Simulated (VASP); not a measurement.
In2Au, 3 atoms in the cell. It takes space group Fm-3m (No. 225, cubic). Conventional cell: a = 6.502 Å, b = 6.502 Å, c = 6.502 Å, α = 90.00°, β = 90.00°, γ = 90.00°. Around Au (site symmetry m-3m) lie 8 In at 2.82 Å. In (site symmetry -43m) is surrounded by 4 Au at 2.82 Å. 

```yaml
Program: VASP 6.6.1
Task: relaxation of cell and atoms
Functional: RPBE
Dispersion: D3(BJ)
Potentials_or_basis: VASP PAW PBE potentials, release 64 (Au, In_d)
Cutoff: 600 eV
k_mesh: 7 × 7 × 7
Occupations: fermi-dirac, width 0.05 eV
Spin: no spin polarisation
Further_INCAR_settings: ALGO = Normal; EDIFF = 1e-06; IBRION = 2; EDIFFG = -0.01; NSW = 40; ISIF = 3
```

Potentials or basis: VASP PAW PBE potentials, release 64 (Au, In_d).

Run with:

```console
$ cat potpaw_PBE.64/Au/POTCAR potpaw_PBE.64/In_d/POTCAR > POTCAR
$ mpirun -np 1 vasp_std > vasp.out
```

Hardware: 1 thread of AMD EPYC 7R43 64-Core Processor (Zen 3) (shared host).

Task: Estimate the wall time of this run.

Result: Run time: 3.5 min on 1 thread of AMD EPYC 7R43 64-Core Processor (Zen 3), with other jobs on the host, peak memory 0.22 GiB. Counts: scf iterations 44, k points 20, ion steps 4.
